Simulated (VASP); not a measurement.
# LuRu3C (Pm-3m) in VASP: notebook

LuRu3C is run at these levels: PBEsol+D3(BJ); tasks: single point.

All numbers are computed with VASP 6.6.1; they aren't measurements. Logs are shortened: lines on timing, memory, paths and dates and some standing lists are left out, and cuts for length are marked.

## (1) The cell of the first run

It takes space group Pm-3m (No. 221, cubic). The conventional cell has a = 3.902 Å, b = 3.902 Å, c = 3.902 Å, α = 90.00°, β = 90.00°, γ = 90.00°. Within 3.6 Å of Lu (site symmetry m-3m) lie 12 Ru at 2.76 Å and 8 C at 3.38 Å. Within 2.6 Å of Ru (site symmetry 4/mmm) lie 2 C at 1.95 Å. Within 2.6 Å of C (site symmetry m-3m) lie 6 Ru at 1.95 Å.

## (2) Single point, PBEsol+D3(BJ)

Input file INCAR:

```
PREC     = Accurate       # precision mode
ENCUT    = 520            # plane-wave cutoff, eV
EDIFF    = 1E-6           # SCF threshold, eV
ISMEAR   = -1             # smearing method
SIGMA    = 0.1            # smearing width, eV
LREAL    = F              # projectors in reciprocal space
LASPH    = T              # aspherical terms in the spheres
NELM     = 100            # most SCF steps
ALGO     = Normal         # electronic algorithm
ISIF     = 2              # what is computed and relaxed
LWAVE    = F              # write WAVECAR
LCHARG   = F              # write CHGCAR
GGA      = PS             # functional
IVDW     = 12             # dispersion correction
NBANDS   = 44             # bands
```

Input file KPOINTS:

```
Automatic mesh
0
Gamma
  6 6 6
```

Input file POSCAR:

```
LuRu3C
1.0
    3.9021965997      0.0000000000      0.0000000000
    0.0000000000      3.9021965997      0.0000000000
    0.0000000000      0.0000000000      3.9021965997
Lu Ru C
1 3 1
Direct
    0.5000000000      0.5000000000      0.5000000000
    0.5000000000      0.0000000000      0.0000000000
    0.0000000000      0.5000000000      0.0000000000
    0.0000000000      0.0000000000      0.5000000000
    0.0000000000      0.0000000000      0.0000000000
```

Potentials or basis: VASP PAW PBE potentials, release 64 (Lu, Ru_pv, C).

Started as:

```bash
> cat potpaw_PBE.64/Lu/POTCAR potpaw_PBE.64/Ru_pv/POTCAR potpaw_PBE.64/C/POTCAR > POTCAR
> mpirun -np 1 vasp_std > vasp.out
```

OUTCAR:

```text
PREC = Accurate
   ENCUT = 520
   EDIFF = 1E-6
   ISMEAR = -1
   LREAL = F
   LASPH = T
   NELM = 100
   ISIF = 2
   GGA = PS
   IVDW = 12
 IVDW          = 12

 ion  position               nearest neighbor table
   1  0.500  0.500  0.500-   2 2.76   3 2.76   4 2.76   2 2.76   3 2.76   2 2.76   4 2.76   2 2.76
                             3 2.76   4 2.76   3 2.76   4 2.76
   2  0.500  0.000  0.000-   5 1.95   5 1.95   4 2.76   1 2.76   1 2.76   4 2.76   1 2.76   3 2.76
                             1 2.76   3 2.76   4 2.76   3 2.76   4 2.76   3 2.76
   3  0.000  0.500  0.000-   5 1.95   5 1.95   4 2.76   1 2.76   1 2.76   4 2.76   2 2.76   4 2.76
                             2 2.76   4 2.76   1 2.76   2 2.76   1 2.76   2 2.76
   4  0.000  0.000  0.500-   5 1.95   5 1.95   3 2.76   1 2.76   2 2.76   3 2.76   2 2.76   1 2.76
                             3 2.76   3 2.76   1 2.76   2 2.76   2 2.76   1 2.76
   5  0.000  0.000  0.000-   2 1.95   3 1.95   4 1.95   4 1.95   3 1.95   2 1.95

  LATTYP: Found a simple cubic cell.
 ALAT       =     3.9021965997

  Lattice vectors:

 A1 = (   3.9021965997,   0.0000000000,   0.0000000000)
 A2 = (   0.0000000000,   3.9021965997,   0.0000000000)
 A3 = (   0.0000000000,   0.0000000000,   3.9021965997)

Analysis of symmetry for initial positions (statically):
=====================================================================
 Subroutine PRICEL returns:
 Original cell was already a primitive cell.

 Routine SETGRP: Setting up the symmetry group for a
 simple cubic supercell.

 Subroutine GETGRP returns: Found 48 space group operations
 (whereof 48 operations were pure point group operations)
 out of a pool of 48 trial point group operations.

The static configuration has the point symmetry O_h .

Analysis of symmetry for dynamics (positions and initial velocities):
=====================================================================
 Subroutine PRICEL returns:
 Original cell was already a primitive cell.

 Routine SETGRP: Setting up the symmetry group for a
 simple cubic supercell.

 Subroutine GETGRP returns: Found 48 space group operations
 (whereof 48 operations were pure point group operations)
 out of a pool of 48 trial point group operations.

The dynamic configuration has the point symmetry O_h .

 Subroutine INISYM returns: Found 48 space group operations
 (whereof 48 operations are pure point group operations),
 and found     1 'primitive' translations

----------------------------------------------------------------------------------------

                                     Primitive cell

  volume of cell :      59.4193

  direct lattice vectors                    reciprocal lattice vectors
     3.902196600  0.000000000  0.000000000     0.256265920  0.000000000  0.000000000
     0.000000000  3.902196600  0.000000000     0.000000000  0.256265920  0.000000000
     0.000000000  0.000000000  3.902196600     0.000000000  0.000000000  0.256265920

  length of vectors
     3.902196600  3.902196600  3.902196600     0.256265920  0.256265920  0.256265920

  position of ions in fractional coordinates (direct lattice)
     0.500000000  0.500000000  0.500000000
     0.500000000  0.000000000  0.000000000
     0.000000000  0.500000000  0.000000000
     0.000000000  0.000000000  0.500000000
     0.000000000  0.000000000  0.000000000

  ion indices of the primitive-cell ions
   primitive index   ion index
                 1           1
                 2           2
                 3           3
                 4           4
                 5           5

----------------------------------------------------------------------------------------

 KPOINTS: Automatic mesh

Automatic generation of k-mesh.
 Grid dimensions read from file:
 generate k-points for:    6    6    6

 Generating k-lattice:

  Cartesian coordinates                     Fractional coordinates (reciprocal lattice)
     0.042710987  0.000000000  0.000000000     0.166666667  0.000000000  0.000000000
     0.000000000  0.042710987  0.000000000     0.000000000  0.166666667  0.000000000
     0.000000000  0.000000000  0.042710987     0.000000000  0.000000000  0.166666667

  Length of vectors
     0.042710987  0.042710987  0.042710987

  Shift w.r.t. Gamma in fractional coordinates (k-lattice)
     0.000000000  0.000000000  0.000000000

 Subroutine IBZKPT returns following result:
 ===========================================

 Found     20 irreducible k-points:

 Following reciprocal coordinates:
            Coordinates               Weight
  0.000000  0.000000  0.000000      1.000000
  0.166667  0.000000  0.000000      6.000000
  0.333333  0.000000  0.000000      6.000000
  0.500000  0.000000  0.000000      3.000000
  0.166667  0.166667  0.000000     12.000000
  0.333333  0.166667  0.000000     24.000000
[... 12 lines left out ...]
  0.500000  0.500000  0.333333      6.000000
  0.500000  0.500000  0.500000      1.000000
   k-points           NKPTS =     20   k-points in BZ     NKDIM =     20   number of bands    NBANDS=     44
   number of dos      NEDOS =    301   number of ions     NIONS =      5
   total plane-waves  NPLWV =  27000
   dimension x,y,z NGX =    30 NGY =   30 NGZ =   30
   dimension x,y,z NGXF=    60 NGYF=   60 NGZF=   60
   ions per type =               1   3   1
   NGX,Y,Z   is equivalent  to a cutoff of  12.78, 12.78, 12.78 a.u.
   NGXF,Y,Z  is equivalent  to a cutoff of  25.56, 25.56, 25.56 a.u.
 SYSTEM =  unknown system
   PREC   = accura    normal or accurate (medium, high low for compatibility)
   ISTART =      0    job   : 0-new  1-cont  2-samecut
   ICHARG =      2    charge: 1-file 2-atom 10-const
   ISPIN  =      1    spin polarized calculation?
   LNONCOLLINEAR =      F non collinear calculations
   LSORBIT =      F    spin-orbit coupling
   LASPH  =      T    aspherical Exc in radial PAW
   ENCUT  =  520.0 eV  38.22 Ry    6.18 a.u.   7.26  7.26  7.26*2*pi/ulx,y,z
   NELM   =    100;   NELMIN=  2; NELMDL= -5     # of ELM steps
   EDIFF  = 0.1E-05   stopping-criterion for ELM
   LREAL  =      F    real-space projection
   EDIFFG = 0.1E-04   stopping-criterion for IOM
   NSW    =      0    number of steps for IOM
   IBRION =     -1    ionic relax: 0-MD 1-quasi-New 2-CG
   NFREE  =      0    steps in history (QN), initial steepest desc. (CG)
   ISIF   =      2    stress and relaxation
   ISYM   =      2    0-nonsym 1-usesym 2-fastsym
   POTIM  = 0.5000    time-step for ionic-motion
   TEBEG  =    0.0;   TEEND  =   0.0 temperature during run
   PSTRESS=    0.0 pullay stress
   NELECT =      71.0000    total number of electrons
   NUPDOWN=      -1.0000    fix difference up-down
   EMIN   =  10.00;   EMAX   =-10.00  energy-range for DOS
   EFERMI =   0.00;   METHOD = LEGACY
   ISMEAR =    -1;   SIGMA  =   0.10  broadening in eV -4-tet -1-fermi 0-gaus
   EFERMI_NEDOS =   21; number of points for ismear=-14 and -15
   IALGO  =     38    algorithm
   IMIX   =      4    mixing-type and parameters
     AMIX     =   0.40;   BMIX     =  1.00
     AMIX_MAG =   1.60;   BMIX_MAG =  1.00
  volume/ion in A,a.u.               =      11.88        80.20
  Fermi-wavevector in a.u.,A,eV,Ry     =   1.737208  3.282847 41.060905  3.017891
  Thomas-Fermi vector in A             =   2.810475
   LORBIT       =      0    0 simple, 1 ext, 2 COOP (PROOUT), +10 PAW based schemes
   GGA     = PS    functional components
   LHFCALC =     F    Hartree Fock is set to
   AEXX    =    0.0000 exact exchange contribution
   IVDW    =    12    specifies the selected vdW correction
   LEPSILON=     F    determine dielectric tensor
   LRPA    =     F    only Hartree local field effects (RPA)
 non-spin polarized calculation
  energy-cutoff  :      520.00
  volume of cell :       59.42
 maximum number of plane-waves:      1628
 NGX is ok and might be reduce to    30
   NGX = 15   NGY = 15   NGZ = 15

 number of electron      70.9999976 magnetization

 Free energy of the ion-electron system (eV)
  ---------------------------------------------------
  ext. energy  EPLUGINS =         0.00000000
  ---------------------------------------------------
  free energy    TOTEN  =       -45.28763266 eV

  energy without entropy =      -45.19395153  energy(sigma->0) =      -45.24079210

 E-fermi :  10.7119     XC(G=0): -14.4251

 val. band max:       10.6956517997   @ k =   0.5000   0.1667   0.0000
 cond. band min:      10.7601810780   @ k =   0.5000   0.0000   0.0000
 fundamental gap:      0.0645292783
 Fermi energy:        10.7119352953

 k-point     1 :       0.0000    0.0000    0.0000
  band No.  band energies     occupation
      1     -43.5738      2.00000
      2     -32.3446      2.00000
      3     -32.3446      2.00000
      4     -32.3446      2.00000
      5     -31.5186      2.00000
      6     -31.5186      2.00000
[... 36 lines left out ...]
     43      18.3075      0.00000
     44      18.3075      0.00000

 k-point     2 :       0.1667    0.0000    0.0000
  band No.  band energies     occupation
      1     -43.5742      2.00000
      2     -32.3303      2.00000
      3     -32.3303      2.00000
      4     -32.3192      2.00000
      5     -31.5281      2.00000
      6     -31.5281      2.00000
[... 36 lines left out ...]
     43      16.7089      0.00000
     44      17.8200      0.00000

 k-point     3 :       0.3333    0.0000    0.0000
  band No.  band energies     occupation
      1     -43.5750      2.00000
      2     -32.2998      2.00000
      3     -32.2998      2.00000
      4     -32.2622      2.00000
      5     -31.5871      2.00000
      6     -31.5571      2.00000
[... 36 lines left out ...]
     43      16.1755      0.00000
     44      17.8835      0.00000

 k-point     4 :       0.5000    0.0000    0.0000
  band No.  band energies     occupation
      1     -43.5754      2.00000
      2     -32.2836      2.00000
      3     -32.2836      2.00000
      4     -32.2293      2.00000
      5     -31.6227      2.00000
      6     -31.5739      2.00000
[... 694 lines left out ...]
     43      17.8285      0.00000
     44      18.6323      0.00000

 k-point    19 :       0.5000    0.5000    0.3333
  band No.  band energies     occupation
      1     -43.5701      2.00000
      2     -32.7674      2.00000
      3     -31.9714      2.00000
      4     -31.9166      2.00000
      5     -31.8319      2.00000
      6     -31.8018      2.00000
[... 36 lines left out ...]
     43      17.8334      0.00000
     44      18.8316      0.00000

 k-point    20 :       0.5000    0.5000    0.5000
  band No.  band energies     occupation
      1     -43.5689      2.00000
      2     -32.8185      2.00000
      3     -31.9165      2.00000
      4     -31.9165      2.00000
      5     -31.8366      2.00000
      6     -31.8366      2.00000
[... 36 lines left out ...]
     43      18.3636      0.00000
     44      18.3636      0.00000

------------------------ aborting loop because EDIFF is reached ----------------------------------------

 Edisp (eV)   -2.75626

 E8    (eV) :    -1.8937

  FORCE on cell =-STRESS in cart. coord.  units (eV):
  Direction    XX          YY          ZZ          XY          YZ          ZX
  --------------------------------------------------------------------------------------
  -------------------------------------------------------------------------------------
  Total      14.31491    14.31491    14.31491    -0.00000     0.00000     0.00000
  in kB     385.98632   385.98632   385.98632    -0.00000     0.00000     0.00000
  external pressure =      385.99 kB  Pullay stress =        0.00 kB

 VOLUME and BASIS-vectors are now :
 -----------------------------------------------------------------------------
  energy-cutoff  :      520.00
  volume of cell :       59.42
      direct lattice vectors                 reciprocal lattice vectors
     3.902196600  0.000000000  0.000000000     0.256265920  0.000000000  0.000000000
     0.000000000  3.902196600  0.000000000     0.000000000  0.256265920  0.000000000
     0.000000000  0.000000000  3.902196600     0.000000000  0.000000000  0.256265920

 POSITION                                       TOTAL-FORCE (eV/Angst)
 -----------------------------------------------------------------------------------
      1.95110      1.95110      1.95110         0.000000      0.000000      0.000000
      1.95110      0.00000      0.00000         0.000000      0.000000      0.000000
      0.00000      1.95110      0.00000         0.000000      0.000000      0.000000
      0.00000      0.00000      1.95110         0.000000      0.000000      0.000000
      0.00000      0.00000      0.00000         0.000000      0.000000      0.000000
 -----------------------------------------------------------------------------------
    total drift:                                0.000000      0.000000      0.000000

  FREE ENERGIE OF THE ION-ELECTRON SYSTEM (eV)
  ---------------------------------------------------
  free  energy   TOTEN  =       -48.0438938203 eV

  energy  without entropy=      -47.9502126965  energy(sigma->0) =      -47.99705326
```

Run time: 28 s. Hardware: 1 thread of Intel Xeon 6975P-C (Granite Rapids), shared host; peak memory 0.22 GiB.

What came out:

| Item | Value |
| --- | --- |
| Free energy | -48.0439 eV |
| Pressure | 38.6 GPa |
| Band gap on the k mesh | zero (an odd number of electrons rules out a gap without spin polarisation) |
| Dispersion energy per atom | -0.551 eV |

Levels at points of the mesh, in eV from the Fermi level:
```
           k point  band 33  band 34  band 35  band 36  band 37  band 38
(0.00, 0.00, 0.00)    -1.59    -0.55    -0.55     1.72     1.84     1.84
(0.50, 0.00, 0.00)    -0.59    -0.46    -0.46     0.05     1.85     2.03
(0.50, 0.50, 0.00)    -2.13    -1.06    -0.55    -0.53     0.13     3.20
(0.50, 0.50, 0.50)    -0.78     1.51     1.51     1.51     2.05     2.05
```

Caveat: three body term missing; the cell stands under pressure; the PAW data sets were made with another functional, which shifts forces and pressure a little; spin-orbit coupling is left out, which moves the levels of the heavy elements.

[end of part 1 of 2]
